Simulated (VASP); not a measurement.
# NbVB4 (P6/mmm) in VASP: further runs

One crystal, NbVB4, is run at these levels: PBEsol; tasks: single point.

Everything below comes from runs of VASP 6.6.1. Logs are shortened: lines on timing, memory, paths and dates and some standing lists are left out, and cuts for length are marked.

### Step 1. The crystal as given

The structure is hexagonal, space group P6/mmm (No. 191). Conventional cell: a = 3.055 Å, b = 3.055 Å, c = 6.363 Å, α = 90.00°, β = 90.00°, γ = 120.00°. Nb (site symmetry 6/mmm) is surrounded by 12 B at 2.44 Å. V (site symmetry 6/mmm) has 12 B at 2.31 Å as nearest neighbours. B (site symmetry 3m) is surrounded by 3 B at 1.76 Å.

The cell comes from a database or a generator and needn't be the stable form of this composition.

### Step 2. Single point, PBEsol, collinear spin, typed start

INCAR reads:

```
SYSTEM = NbVB4
PREC     = Accurate       ! precision mode
ENCUT    = 520            ! plane-wave cutoff, eV
EDIFF    = 1E-6           ! SCF threshold, eV
ISMEAR   = -1             ! smearing method
SIGMA    = 0.1            ! smearing width, eV
LREAL    = .FALSE.        ! projectors in reciprocal space
LASPH    = .TRUE.         ! aspherical terms in the spheres
NELM     = 150            ! most SCF steps
ALGO     = Normal         ! electronic algorithm
ISIF     = 2              ! what is computed and relaxed
LWAVE    = .FALSE.        ! write WAVECAR
LCHARG   = .TRUE.         ! write CHGCAR
ISPIN    = 2              ! spin polarisation
MAGMOM   = 0 1.5 0 0 0 0  ! initial moments
LORBIT   = 11             ! projections on sites
LMAXMIX  = 4              ! l up to which the mixer works
GGA      = PS             ! functional
LELF     = .TRUE.         ! ELF
LVHAR    = .TRUE.       
NBANDS   = 32             ! bands
```

KPOINTS reads:

```
regular mesh
0
G
  10 10 4
  0 0 0
```

POSCAR reads:

```
NbVB4
1.0
    3.0551080000      0.0000000000      0.0000000000
   -1.5275540000      2.6458011393      0.0000000000
    0.0000000000      0.0000000000      6.3630050000
Nb V B
1 1 4
Direct
    0.0000000000      0.0000000000      0.0000000000
    0.0000000000      0.0000000000      0.5000000000
    0.3333330000      0.6666670000      0.7340770000
    0.3333330000      0.6666670000      0.2659230000
    0.6666670000      0.3333330000      0.7340770000
    0.6666670000      0.3333330000      0.2659230000
```

Potentials or basis: VASP PAW PBE potentials, release 64 (Nb_sv, V_sv, B).

Run with:

```
$ cat potpaw_PBE.64/Nb_sv/POTCAR potpaw_PBE.64/V_sv/POTCAR potpaw_PBE.64/B/POTCAR > POTCAR
$ mpirun -np 1 vasp_std > vasp.out
```

OUTCAR:

```text
SYSTEM = NbVB4
   PREC = Accurate
   ENCUT = 520
   EDIFF = 1E-6
   ISMEAR = -1
   LREAL = .FALSE.
   LASPH = .TRUE.
   NELM = 150
   ISIF = 2
   ISPIN = 2
   LORBIT = 11
   GGA = PS

 ion  position               nearest neighbor table
   1  0.000  0.000  0.000-   3 2.44   4 2.44   5 2.44   6 2.44   3 2.44   4 2.44   5 2.44   6 2.44
                             5 2.44   6 2.44   3 2.44   4 2.44
   2  0.000  0.000  0.500-   3 2.31   4 2.31   5 2.31   6 2.31   3 2.31   4 2.31   5 2.31   6 2.31
                             5 2.31   6 2.31   3 2.31   4 2.31
   3  0.333  0.667  0.734-   5 1.76   5 1.76   5 1.76   2 2.31   2 2.31   2 2.31   1 2.44   1 2.44
                             1 2.44
   4  0.333  0.667  0.266-   6 1.76   6 1.76   6 1.76   2 2.31   2 2.31   2 2.31   1 2.44   1 2.44
                             1 2.44
   5  0.667  0.333  0.734-   3 1.76   3 1.76   3 1.76   2 2.31   2 2.31   2 2.31   1 2.44   1 2.44
                             1 2.44
   6  0.667  0.333  0.266-   4 1.76   4 1.76   4 1.76   2 2.31   2 2.31   2 2.31   1 2.44   1 2.44
                             1 2.44

  LATTYP: Found a hexagonal cell.
 ALAT       =     3.0551080000
 C/A-ratio  =     2.0827430651

  Lattice vectors:

 A1 = (   3.0551080000,   0.0000000000,   0.0000000000)
 A2 = (  -1.5275540000,   2.6458011393,   0.0000000000)
 A3 = (   0.0000000000,   0.0000000000,   6.3630050000)

Analysis of symmetry for initial positions (statically):
=====================================================================
 Subroutine PRICEL returns:
 Original cell was already a primitive cell.

 Routine SETGRP: Setting up the symmetry group for a
 hexagonal supercell.

 Subroutine GETGRP returns: Found 24 space group operations
 (whereof 24 operations were pure point group operations)
 out of a pool of 24 trial point group operations.

The static configuration has the point symmetry D_6h.

Analysis of symmetry for dynamics (positions and initial velocities):
=====================================================================
 Subroutine PRICEL returns:
 Original cell was already a primitive cell.

 Routine SETGRP: Setting up the symmetry group for a
 hexagonal supercell.

 Subroutine GETGRP returns: Found 24 space group operations
 (whereof 24 operations were pure point group operations)
 out of a pool of 24 trial point group operations.

The dynamic configuration has the point symmetry D_6h.

Analysis of structural, dynamic, and magnetic symmetry:
=====================================================================
 Subroutine PRICEL returns:
 Original cell was already a primitive cell.

 Routine SETGRP: Setting up the symmetry group for a
 hexagonal supercell.

 Subroutine GETGRP returns: Found 24 space group operations
 (whereof 24 operations were pure point group operations)
 out of a pool of 24 trial point group operations.

The overall configuration has the point symmetry D_6h.

 Subroutine INISYM returns: Found 24 space group operations
 (whereof 24 operations are pure point group operations),
 and found     1 'primitive' translations

----------------------------------------------------------------------------------------

                                     Primitive cell

  volume of cell :      51.4335

  direct lattice vectors                    reciprocal lattice vectors
     3.055108000  0.000000000  0.000000000     0.327320671  0.188978677  0.000000000
    -1.527554000  2.645801139  0.000000000     0.000000000  0.377957355  0.000000000
     0.000000000  0.000000000  6.363005000     0.000000000  0.000000000  0.157158450

  length of vectors
     3.055108000  3.055108000  6.363005000     0.377957355  0.377957355  0.157158450

  position of ions in fractional coordinates (direct lattice)
     0.000000000  0.000000000  0.000000000
     0.000000000  0.000000000  0.500000000
     0.333333000  0.666667000  0.734077000
     0.333333000  0.666667000  0.265923000
     0.666667000  0.333333000  0.734077000
     0.666667000  0.333333000  0.265923000

  ion indices of the primitive-cell ions
   primitive index   ion index
                 1           1
                 2           2
                 3           3
                 4           4
                 5           5
                 6           6

----------------------------------------------------------------------------------------

 KPOINTS: regular mesh

Automatic generation of k-mesh.
 Grid dimensions read from file:
 generate k-points for:   10   10    4

 Generating k-lattice:

  Cartesian coordinates                     Fractional coordinates (reciprocal lattice)
     0.032732067  0.018897868  0.000000000     0.100000000  0.000000000  0.000000000
     0.000000000  0.037795735  0.000000000     0.000000000  0.100000000  0.000000000
     0.000000000  0.000000000  0.039289612     0.000000000  0.000000000  0.250000000

  Length of vectors
     0.037795735  0.037795735  0.039289612

  Shift w.r.t. Gamma in fractional coordinates (k-lattice)
     0.000000000  0.000000000  0.000000000

 Subroutine IBZKPT returns following result:
 ===========================================

 Found     42 irreducible k-points:

 Following reciprocal coordinates:
            Coordinates               Weight
  0.000000  0.000000  0.000000      1.000000
  0.100000  0.000000  0.000000      6.000000
  0.200000  0.000000  0.000000      6.000000
  0.300000 -0.000000  0.000000      6.000000
  0.400000 -0.000000  0.000000      6.000000
  0.500000  0.000000  0.000000      3.000000
[... 16 lines left out ...]
  0.300000  0.100000  0.250000     24.000000
  0.400000  0.100000  0.250000     24.000000
 [... further k-points ...]
   k-points           NKPTS =     42   k-points in BZ     NKDIM =     42   number of bands    NBANDS=     32
   number of dos      NEDOS =    301   number of ions     NIONS =      6
   total plane-waves  NPLWV =  27648
   dimension x,y,z NGX =    24 NGY =   24 NGZ =   48
   dimension x,y,z NGXF=    48 NGYF=   48 NGZF=   96
   ions per type =               1   1   4
   NGX,Y,Z   is equivalent  to a cutoff of  13.06, 13.06, 12.54 a.u.
   NGXF,Y,Z  is equivalent  to a cutoff of  26.12, 26.12, 25.08 a.u.
 SYSTEM =  NbVB4
   PREC   = accura    normal or accurate (medium, high low for compatibility)
   ISTART =      0    job   : 0-new  1-cont  2-samecut
   ICHARG =      2    charge: 1-file 2-atom 10-const
   ISPIN  =      2    spin polarized calculation?
   LNONCOLLINEAR =      F non collinear calculations
   LSORBIT =      F    spin-orbit coupling
   LASPH  =      T    aspherical Exc in radial PAW
   ENCUT  =  520.0 eV  38.22 Ry    6.18 a.u.   5.68  5.68 11.83*2*pi/ulx,y,z
   NELM   =    150;   NELMIN=  2; NELMDL= -5     # of ELM steps
   EDIFF  = 0.1E-05   stopping-criterion for ELM
   LREAL  =      F    real-space projection
   EDIFFG = 0.1E-04   stopping-criterion for IOM
   NSW    =      0    number of steps for IOM
   IBRION =     -1    ionic relax: 0-MD 1-quasi-New 2-CG
   NFREE  =      0    steps in history (QN), initial steepest desc. (CG)
   ISIF   =      2    stress and relaxation
   ISYM   =      2    0-nonsym 1-usesym 2-fastsym
   POTIM  = 0.5000    time-step for ionic-motion
   TEBEG  =    0.0;   TEEND  =   0.0 temperature during run
   PSTRESS=    0.0 pullay stress
   NELECT =      38.0000    total number of electrons
   NUPDOWN=      -1.0000    fix difference up-down
   EMIN   =  10.00;   EMAX   =-10.00  energy-range for DOS
   EFERMI =   0.00;   METHOD = LEGACY
   ISMEAR =    -1;   SIGMA  =   0.10  broadening in eV -4-tet -1-fermi 0-gaus
   EFERMI_NEDOS =   21; number of points for ismear=-14 and -15
   IALGO  =     38    algorithm
   IMIX   =      4    mixing-type and parameters
     AMIX     =   0.40;   BMIX     =  1.00
     AMIX_MAG =   1.60;   BMIX_MAG =  1.00
  volume/ion in A,a.u.               =       8.57        57.85
  Fermi-wavevector in a.u.,A,eV,Ry     =   1.479974  2.796745 29.801145  2.190322
  Thomas-Fermi vector in A             =   2.594065
   LORBIT       =     11    0 simple, 1 ext, 2 COOP (PROOUT), +10 PAW based schemes
   GGA     = PS    functional components
   LHFCALC =     F    Hartree Fock is set to
   AEXX    =    0.0000 exact exchange contribution
   IVDW    =     0    specifies the selected vdW correction
   LEPSILON=     F    determine dielectric tensor
   LRPA    =     F    only Hartree local field effects (RPA)
 spin polarized calculation
  energy-cutoff  :      520.00
  volume of cell :       51.43
 maximum number of plane-waves:      1406
 NGX is ok and might be reduce to    24
   NGX = 11   NGY = 11   NGZ = 23

 number of electron      38.0000006 magnetization      -0.0000884

 number of electron      38.0000006 magnetization       0.0000442

 Free energy of the ion-electron system (eV)
  ---------------------------------------------------
  ext. energy  EPLUGINS =         0.00000000
  ---------------------------------------------------
  free energy    TOTEN  =       -53.45729179 eV

  energy without entropy =      -53.37529380  energy(sigma->0) =      -53.41629279

 E-fermi :  11.6897     XC(G=0): -13.2394

 val. band max:       11.6564163220   @ k =   0.2000   0.0000   0.2500
 cond. band min:      11.7116492227   @ k =   0.3000  -0.0000   0.5000
 fundamental gap:      0.0552329006
 Fermi energy:        11.6897109034

 spin component 1

 k-point     1 :       0.0000    0.0000    0.0000
  band No.  band energies     occupation
      1     -52.9683      1.00000
      2     -43.8855      1.00000
      3     -27.0984      1.00000
      4     -26.8106      1.00000
      5     -26.8106      1.00000
      6     -20.3017      1.00000
[... 23 lines left out ...]
     30      17.1765      0.00000
     31      19.7012      0.00000
[... 751 lines left out ...]
      1     -52.9413      1.00000
      2     -43.7799      1.00000
      3     -27.0551      1.00000
      4     -27.0256      1.00000
      5     -26.8761      1.00000
      6     -20.3650      1.00000
[... 23 lines left out ...]
     30      19.6055      0.00000
     31      20.8200      0.00000

 [... further k-points ...]

 spin component 2

 k-point     1 :       0.0000    0.0000    0.0000
  band No.  band energies     occupation
      1     -52.9682      1.00000
      2     -43.8855      1.00000
      3     -27.0984      1.00000
      4     -26.8106      1.00000
      5     -26.8106      1.00000
      6     -20.3017      1.00000
[... 23 lines left out ...]
     30      17.1765      0.00000
     31      19.7012      0.00000
[... 751 lines left out ...]
      1     -52.9412      1.00000
      2     -43.7799      1.00000
      3     -27.0551      1.00000
      4     -27.0256      1.00000
      5     -26.8761      1.00000
      6     -20.3649      1.00000
[... 23 lines left out ...]
     30      19.6055      0.00000
     31      20.8200      0.00000

 [... further k-points ...]

 [bands above 31 left out]

------------------------ aborting loop because EDIFF is reached ----------------------------------------

  FORCE on cell =-STRESS in cart. coord.  units (eV):
  Direction    XX          YY          ZZ          XY          YZ          ZX
  --------------------------------------------------------------------------------------
  -------------------------------------------------------------------------------------
  Total       -1.5738737     -1.5738737     -2.4829248      0.0000000      0.0000000     -0.0000000
  in kB      -49.0268989    -49.0268989    -77.3442664      0.0000000      0.0000000     -0.0000000
  external PRESSURE =     -58.4660214 kB  Pullay stress =       0.0000000 kB

 VOLUME and BASIS-vectors are now :
 -----------------------------------------------------------------------------
  energy-cutoff  :      520.00
  volume of cell :       51.43
      direct lattice vectors                 reciprocal lattice vectors
     3.055108000  0.000000000  0.000000000     0.327320671  0.188978677  0.000000000
    -1.527554000  2.645801139  0.000000000     0.000000000  0.377957355  0.000000000
     0.000000000  0.000000000  6.363005000     0.000000000  0.000000000  0.157158450

 POSITION                                       TOTAL-FORCE (eV/Angst)
 -----------------------------------------------------------------------------------
      0.00000      0.00000      0.00000        -0.000000      0.000000      0.000000
      0.00000      0.00000      3.18150        -0.000000      0.000000      0.000000
     -0.00000      1.76387      4.67094         0.000000      0.000000      0.115316
     -0.00000      1.76387      1.69207         0.000000      0.000000     -0.115316
      1.52756      0.88193      4.67094         0.000000      0.000000      0.115316
      1.52756      0.88193      1.69207        -0.000000     -0.000000     -0.115316
 -----------------------------------------------------------------------------------
    total drift:                                0.000000      0.000000      0.000000

  FREE ENERGIE OF THE ION-ELECTRON SYSTEM (eV)
  ---------------------------------------------------
  free  energy   TOTEN  =       -53.4572917938 eV

  energy  without entropy=      -53.3752937959  energy(sigma->0) =      -53.41629279

 total charge

# of ion       s       p       d       tot
------------------------------------------
    1        2.155   6.057   2.555  10.767
    2        2.225   6.259   3.256  11.740
    3        0.671   1.310   0.000   1.982
    4        0.671   1.310   0.000   1.982
    5        0.671   1.310   0.000   1.982
    6        0.671   1.310   0.000   1.982
--------------------------------------------------
tot          7.065  17.558   5.811  30.434

 magnetization (x)

# of ion       s       p       d       tot
------------------------------------------
    1       -0.000  -0.000   0.000  -0.000
    2       -0.000  -0.000  -0.000  -0.000
    3       -0.000  -0.000   0.000  -0.000
    4       -0.000  -0.000   0.000  -0.000
    5       -0.000  -0.000   0.000  -0.000
    6       -0.000  -0.000   0.000  -0.000
--------------------------------------------------
tot         -0.000  -0.000  -0.000  -0.000
```

Run time: 5.8 min. Hardware: 1 thread of AMD EPYC 7R13, shared host; peak memory 0.23 GiB.

Results:

```yaml
Free_energy: -53.4573 eV
Pressure: -5.8 GPa
Largest_force: 0.115 eV/Å
Band_gap_on_the_k_mesh: none (metal or under the smearing width)
Net_moment: 0.00 μB per cell
Valence_electrons_inside_the_program's_atomic_spheres: Nb 10.77; V 11.74; B 1.98
```

Forces in eV/Å, atoms in the order of the input:
```
Nb   0.000  0.000  0.000
V    0.000  0.000  0.000
B    0.000  0.000  0.115
B    0.000  0.000 -0.115
B    0.000  0.000  0.115
B    0.000  0.000 -0.115
```

Levels at points of the mesh, in eV from the Fermi level:
Spin up:
```tsv
k point	band 16	band 17	band 18	band 19	band 20	band 21	band 22	band 23
(0.00, 0.00, 0.00)	-1.72	-1.72	-1.56	-1.56	-1.02	-1.02	0.68	0.92
(0.50, 0.00, 0.00)	-4.21	-3.87	-3.82	0.14	0.95	1.22	2.35	2.64
(0.00, 0.00, 0.50)	-3.27	-1.07	-1.07	-0.92	-0.60	-0.42	-0.42	1.40
(0.50, 0.00, 0.50)	-4.59	-3.72	-3.38	0.36	0.95	1.26	1.72	2.46
```
Spin down:
```
           k point  band 15  band 16  band 17  band 18  band 19  band 20  band 21  band 22  band 23  band 24
(0.00, 0.00, 0.00)    -2.77    -1.72    -1.72    -1.56    -1.56    -1.02    -1.02     0.68     0.92     0.92
(0.50, 0.00, 0.00)    -4.44    -4.21    -3.87    -3.82     0.14     0.95     1.22     2.35     2.64     3.13
(0.00, 0.00, 0.50)    -3.27    -3.27    -1.07    -1.07    -0.92    -0.60    -0.42    -0.42     1.40     1.40
(0.50, 0.00, 0.50)    -4.89    -4.59    -3.72    -3.38     0.36     0.95     1.26     1.72     2.46     2.58
```

Caveat: the PAW data sets were made with another functional, which shifts forces and pressure a little.

### Step 3. Single point, PBEsol, collinear spin, typed start

INCAR reads:

```
PREC = Accurate ; ENCUT = 520
EDIFF = 1E-6 ; ISMEAR = -1
SIGMA = 0.1 ; LREAL = False
LASPH = True ; NELM = 150
ALGO = Normal ; ISIF = 2
LWAVE = False ; LCHARG = False
ISPIN = 2 ; MAGMOM = 0 1.5 0 0 0 0
LORBIT = 11 ; LMAXMIX = 4
GGA = PS ; NBANDS = 32
```

KPOINTS reads:

```
regular mesh
0
Gamma
  10 10 4
```

POSCAR is that of step 2.

Potentials or basis: VASP PAW PBE potentials, release 64 (Nb_sv, V_sv, B).

Run with:

```
$ cat potpaw_PBE.64/Nb_sv/POTCAR potpaw_PBE.64/V_sv/POTCAR potpaw_PBE.64/B/POTCAR > POTCAR
$ mpirun -np 1 vasp_std > vasp.out
```

Run time: 5.1 min. Hardware: 1 thread of AMD EPYC 7R13, shared host; peak memory 0.23 GiB.

It converged, with:

| Item | Value |
| --- | --- |
| Free energy | -53.4573 eV |
| Pressure | -5.8 GPa |
| Largest force | 0.115 eV/Å |
| Band gap on the k mesh | none (metal or under the smearing width) |
| Net moment | 0.00 μB per cell |
| Valence electrons inside the program's atomic spheres | Nb 10.77; V 11.74; B 1.98 |

Forces on the atoms (eV/Å):
```
Nb   0.000  0.000  0.000
V    0.000  0.000  0.000
B    0.000  0.000  0.115
B    0.000  0.000 -0.115
B    0.000  0.000  0.115
B    0.000  0.000 -0.115
```

Stress tensor (GPa, compression positive):
```
-4.90  0.00  0.00
 0.00 -4.90  0.00
 0.00  0.00 -7.73
```

Levels at points of the mesh, in eV from the Fermi level:
Spin up:
| k point | band 16 | band 17 | band 18 | band 19 | band 20 | band 21 | band 22 | band 23 |
| --- | --- | --- | --- | --- | --- | --- | --- | --- |
| (0.00, 0.00, 0.00) | -1.72 | -1.72 | -1.56 | -1.56 | -1.02 | -1.02 | 0.68 | 0.92 |
| (0.50, 0.00, 0.00) | -4.21 | -3.87 | -3.82 | 0.14 | 0.95 | 1.22 | 2.35 | 2.64 |
| (0.00, 0.00, 0.50) | -3.27 | -1.07 | -1.07 | -0.92 | -0.60 | -0.42 | -0.42 | 1.40 |
| (0.50, 0.00, 0.50) | -4.59 | -3.72 | -3.38 | 0.36 | 0.95 | 1.26 | 1.72 | 2.46 |
Spin down:
```csv
k point,band 17,band 18,band 19,band 20,band 21,band 22
"(0.00, 0.00, 0.00)",-1.72,-1.56,-1.56,-1.02,-1.02,0.68
"(0.50, 0.00, 0.00)",-3.87,-3.82,0.14,0.95,1.22,2.35
"(0.00, 0.00, 0.50)",-1.07,-1.07,-0.92,-0.60,-0.42,-0.42
"(0.50, 0.00, 0.50)",-3.72,-3.38,0.36,0.95,1.26,1.72
```

Caveat: the PAW data sets were made with another functional, which shifts forces and pressure a little.
